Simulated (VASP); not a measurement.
# BaPPt (P2_13) in VASP: single point with PBEsol

Aim: the single point of BaPPt with PBEsol.

All numbers are computed with VASP 6.6.1; they aren't measurements. Logs are shortened: lines on timing, memory, paths and dates and some standing lists are left out, and cuts for length are marked.

### Step 1. The cell of the first run

Symmetry: P2_13, No. 198, cubic system. The conventional cell has a = 6.504 Å, b = 6.504 Å, c = 6.504 Å, α = 90.00°, β = 90.00°, γ = 90.00°. Within 4.1 Å of Ba (site symmetry 3) lie 7 P at 3.12 to 3.91 Å and 7 Pt at 3.27 to 3.60 Å and 6 Ba at 3.99 Å. P (site symmetry 3) has 3 Pt at 2.35 Å and 4 Ba at 3.12 to 3.25 Å within 3.3 Å. Pt (site symmetry 3) has 3 P at 2.35 Å within 3.1 Å.

### Step 2. Single point, PBEsol

Contents of INCAR:

```
SYSTEM = BaPPt
PREC     = Accurate       ! precision mode
ENCUT    = 520            ! plane-wave cutoff, eV
EDIFF    = 1E-7           ! SCF threshold, eV
ISMEAR   = 0              ! smearing method
SIGMA    = 0.1            ! smearing width, eV
LREAL    = .FALSE.        ! projectors in reciprocal space
LASPH    = .TRUE.         ! aspherical terms in the spheres
NELM     = 100            ! most SCF steps
ALGO     = Normal         ! electronic algorithm
ISIF     = 2              ! what is computed and relaxed
LWAVE    = .FALSE.        ! write WAVECAR
LCHARG   = .TRUE.         ! write CHGCAR
GGA      = PS             ! functional
LELF     = .TRUE.         ! ELF
LVHAR    = .TRUE.       
NBANDS   = 62             ! bands
```

Contents of KPOINTS:

```
regular mesh
0
G
  6 6 6
  0 0 0
```

Contents of POSCAR:

```
BaPPt
1.0
    6.5036153401      0.0000000000      0.0000000000
    0.0000000000      6.5036153401      0.0000000000
    0.0000000000      0.0000000000      6.5036153401
Ba P Pt
4 4 4
Direct
    0.6392701389      0.3607298611      0.8607298611
    0.3607298611      0.8607298611      0.6392701389
    0.1392701389      0.1392701389      0.1392701389
    0.8607298611      0.6392701389      0.3607298611
    0.5833911272      0.9166088728      0.0833911272
    0.0833911272      0.5833911272      0.9166088728
    0.9166088728      0.0833911272      0.5833911272
    0.4166088728      0.4166088728      0.4166088728
    0.1507981560      0.3492018440      0.6507981560
    0.6507981560      0.1507981560      0.3492018440
    0.8492018440      0.8492018440      0.8492018440
    0.3492018440      0.6507981560      0.1507981560
```

Potentials or basis: VASP PAW PBE potentials, release 64 (Ba_sv, P, Pt).

Started as:

```sh
$ cat potpaw_PBE.64/Ba_sv/POTCAR potpaw_PBE.64/P/POTCAR potpaw_PBE.64/Pt/POTCAR > POTCAR
$ mpirun -np 1 vasp_std > vasp.out
```

OUTCAR:

```text
SYSTEM = BaPPt
   PREC = Accurate
   ENCUT = 520
   EDIFF = 1E-7
   ISMEAR = 0
   LREAL = .FALSE.
   LASPH = .TRUE.
   NELM = 100
   ISIF = 2
   GGA = PS

 ion  position               nearest neighbor table
   1  0.639  0.361  0.861-   7 3.12   6 3.25   5 3.25   8 3.25  12 3.27  10 3.46  11 3.46   9 3.46
                             9 3.60  10 3.60  11 3.60   3 3.99   4 3.99   4 3.99   2 3.99   2 3.99
   2  0.361  0.861  0.639-   6 3.12   5 3.25   7 3.25   8 3.25  10 3.27   9 3.46  11 3.46  12 3.46
                            12 3.60   9 3.60  11 3.60   3 3.99   3 3.99   1 3.99   4 3.99   4 3.99
   3  0.139  0.139  0.139-   8 3.12   6 3.25   7 3.25   5 3.25  11 3.27  10 3.46   9 3.46  12 3.46
                             9 3.60  10 3.60  12 3.60   4 3.99   1 3.99   2 3.99   2 3.99   4 3.99
   4  0.861  0.639  0.361-   5 3.12   6 3.25   7 3.25   8 3.25   9 3.27  10 3.46  11 3.46  12 3.46
                            10 3.60  11 3.60  12 3.60   2 3.99   1 3.99   3 3.99   3 3.99   2 3.99
   5  0.583  0.917  0.083-  10 2.35  11 2.35  12 2.35   4 3.12   2 3.25   3 3.25   1 3.25
   6  0.083  0.583  0.917-   9 2.35  12 2.35  11 2.35   2 3.12   1 3.25   3 3.25   4 3.25
   7  0.917  0.083  0.583-  10 2.35  11 2.35   9 2.35   1 3.12   2 3.25   3 3.25   4 3.25
   8  0.417  0.417  0.417-   9 2.35  12 2.35  10 2.35   3 3.12   2 3.25   1 3.25   4 3.25
   9  0.151  0.349  0.651-   6 2.35   8 2.35   7 2.35   4 3.27   2 3.46   3 3.46   1 3.46   2 3.60
                             3 3.60   1 3.60
  10  0.651  0.151  0.349-   5 2.35   7 2.35   8 2.35   2 3.27   1 3.46   3 3.46   4 3.46   1 3.60
                             4 3.60   3 3.60
  11  0.849  0.849  0.849-   5 2.35   7 2.35   6 2.35   3 3.27   2 3.46   1 3.46   4 3.46   1 3.60
                             4 3.60   2 3.60
  12  0.349  0.651  0.151-   6 2.35   8 2.35   5 2.35   1 3.27   2 3.46   3 3.46   4 3.46   4 3.60
                             2 3.60   3 3.60

  LATTYP: Found a simple cubic cell.
 ALAT       =     6.5036153401

  Lattice vectors:

 A1 = (   6.5036153401,   0.0000000000,   0.0000000000)
 A2 = (   0.0000000000,   6.5036153401,   0.0000000000)
 A3 = (   0.0000000000,   0.0000000000,   6.5036153401)

Analysis of symmetry for initial positions (statically):
=====================================================================
 Subroutine PRICEL returns:
 Original cell was already a primitive cell.

 Routine SETGRP: Setting up the symmetry group for a
 simple cubic supercell.

 Subroutine GETGRP returns: Found 12 space group operations
 (whereof  3 operations were pure point group operations)
 out of a pool of 48 trial point group operations.

The static configuration has the point symmetry C_3 .
 The point group associated with its full space group is T   .

[... 148 lines left out ...]
   EFERMI_NEDOS =   21; number of points for ismear=-14 and -15
   IALGO  =     38    algorithm
   IMIX   =      4    mixing-type and parameters
     AMIX     =   0.40;   BMIX     =  1.00
     AMIX_MAG =   1.60;   BMIX_MAG =  1.00
  volume/ion in A,a.u.               =      22.92       154.70
  Fermi-wavevector in a.u.,A,eV,Ry     =   1.168387  2.207931 18.573691  1.365128
  Thomas-Fermi vector in A             =   2.304874
   LORBIT       =      0    0 simple, 1 ext, 2 COOP (PROOUT), +10 PAW based schemes
   GGA     = PS    functional components
   LHFCALC =     F    Hartree Fock is set to
   AEXX    =    0.0000 exact exchange contribution
   IVDW    =     0    specifies the selected vdW correction
   LEPSILON=     F    determine dielectric tensor
   LRPA    =     F    only Hartree local field effects (RPA)
 non-spin polarized calculation
 Gauss-broadening in eV      SIGMA  =   0.10
  energy-cutoff  :      520.00
  volume of cell :      275.08
 maximum number of plane-waves:      7442
   NGX = 25   NGY = 25   NGZ = 25

 number of electron     100.0000015 magnetization

 Free energy of the ion-electron system (eV)
  ---------------------------------------------------
  ext. energy  EPLUGINS =         0.00000000
  ---------------------------------------------------
  free energy    TOTEN  =       -72.81350507 eV

  energy without entropy =      -72.79178897  energy(sigma->0) =      -72.80264702

 E-fermi :   6.1603     XC(G=0): -10.6270

 val. band max:        6.1409660540   @ k =   0.5000   0.5000   0.3333
 cond. band min:       6.1838833760   @ k =   0.1667   0.1667   0.0000
 fundamental gap:      0.0429173220
 Fermi energy:         6.1603087614

 k-point     1 :       0.0000    0.0000    0.0000
  band No.  band energies     occupation
      1     -21.5814      2.00000
      2     -21.4576      2.00000
      3     -21.4576      2.00000
      4     -21.4576      2.00000
      5      -7.3641      2.00000
      6      -7.3641      2.00000
[... 1549 lines left out ...]
     61       9.4664      0.00000
     62       9.4664      0.00000

------------------------ aborting loop because EDIFF is reached ----------------------------------------

  FORCE on cell =-STRESS in cart. coord.  units (eV):
  Direction    XX          YY          ZZ          XY          YZ          ZX
  --------------------------------------------------------------------------------------
  -------------------------------------------------------------------------------------
  Total        1.3530851      1.3530851      1.3530851      0.0000000     -0.0000000      0.0000000
  in kB        7.8808154      7.8808154      7.8808154      0.0000000     -0.0000000      0.0000000
  external PRESSURE =       7.8808154 kB  Pullay stress =       0.0000000 kB

 VOLUME and BASIS-vectors are now :
 -----------------------------------------------------------------------------
  energy-cutoff  :      520.00
  volume of cell :      275.08
      direct lattice vectors                 reciprocal lattice vectors
     6.503615340  0.000000000  0.000000000     0.153760631  0.000000000  0.000000000
     0.000000000  6.503615340  0.000000000     0.000000000  0.153760631  0.000000000
     0.000000000  0.000000000  6.503615340     0.000000000  0.000000000  0.153760631

 POSITION                                       TOTAL-FORCE (eV/Angst)
 -----------------------------------------------------------------------------------
      4.15757      2.34605      5.59786         0.008782     -0.008782     -0.008782
      2.34605      5.59786      4.15757        -0.008782     -0.008782      0.008782
      0.90576      0.90576      0.90576         0.008782      0.008782      0.008782
      5.59786      4.15757      2.34605        -0.008782      0.008782     -0.008782
      3.79415      5.96127      0.54234         0.010450     -0.010450      0.010450
      0.54234      3.79415      5.96127         0.010450      0.010450     -0.010450
      5.96127      0.54234      3.79415        -0.010450      0.010450      0.010450
      2.70946      2.70946      2.70946        -0.010450     -0.010450     -0.010450
      0.98073      2.27107      4.23254         0.007185     -0.007185      0.007185
      4.23254      0.98073      2.27107         0.007185      0.007185     -0.007185
      5.52288      5.52288      5.52288        -0.007185     -0.007185     -0.007185
      2.27107      4.23254      0.98073        -0.007185      0.007185      0.007185
 -----------------------------------------------------------------------------------
    total drift:                               -0.000000     -0.000000     -0.000000

  FREE ENERGIE OF THE ION-ELECTRON SYSTEM (eV)
  ---------------------------------------------------
  free  energy   TOTEN  =       -72.8135050726 eV

  energy  without entropy=      -72.7917889669  energy(sigma->0) =      -72.80264702
```

It took 4 min on 1 thread of Intel Xeon 6975P-C (Granite Rapids), shared host; peak memory 0.53 GiB.

Results:

| Property | Result |
| --- | --- |
| Free energy | -72.8135 eV |
| Pressure | 0.8 GPa |
| Largest force | 0.018 eV/Å |
| Band gap on the k mesh | zero (bands 50 and 51 overlap by 0.58 eV) |

Forces on the atoms (eV/Å):
```
Ba   0.009 -0.009 -0.009
Ba  -0.009 -0.009  0.009
Ba   0.009  0.009  0.009
Ba  -0.009  0.009 -0.009
P    0.010 -0.010  0.010
P    0.010  0.010 -0.010
P   -0.010  0.010  0.010
P   -0.010 -0.010 -0.010
Pt   0.007 -0.007  0.007
Pt   0.007  0.007 -0.007
Pt  -0.007 -0.007 -0.007
Pt  -0.007  0.007  0.007
```

Levels at points of the mesh, in eV from the Fermi level:
```tsv
k point	band 48	band 49	band 50	band 51	band 52	band 53
(0.00, 0.00, 0.00)	-1.16	-1.16	-0.16	-0.16	-0.16	1.61
(0.50, 0.00, 0.00)	-1.76	-0.47	-0.47	0.67	0.67	0.80
(0.50, 0.50, 0.00)	-1.48	-0.22	-0.22	0.89	0.89	1.33
(0.50, 0.50, 0.50)	-0.57	-0.51	-0.51	-0.51	-0.51	1.31
```

Caveat: the PAW data sets were made with another functional, which shifts forces and pressure a little; spin-orbit coupling is left out, which moves the levels of the heavy elements.

The gap in the log of VASP goes by the Fermi energy; the results here count the filled bands.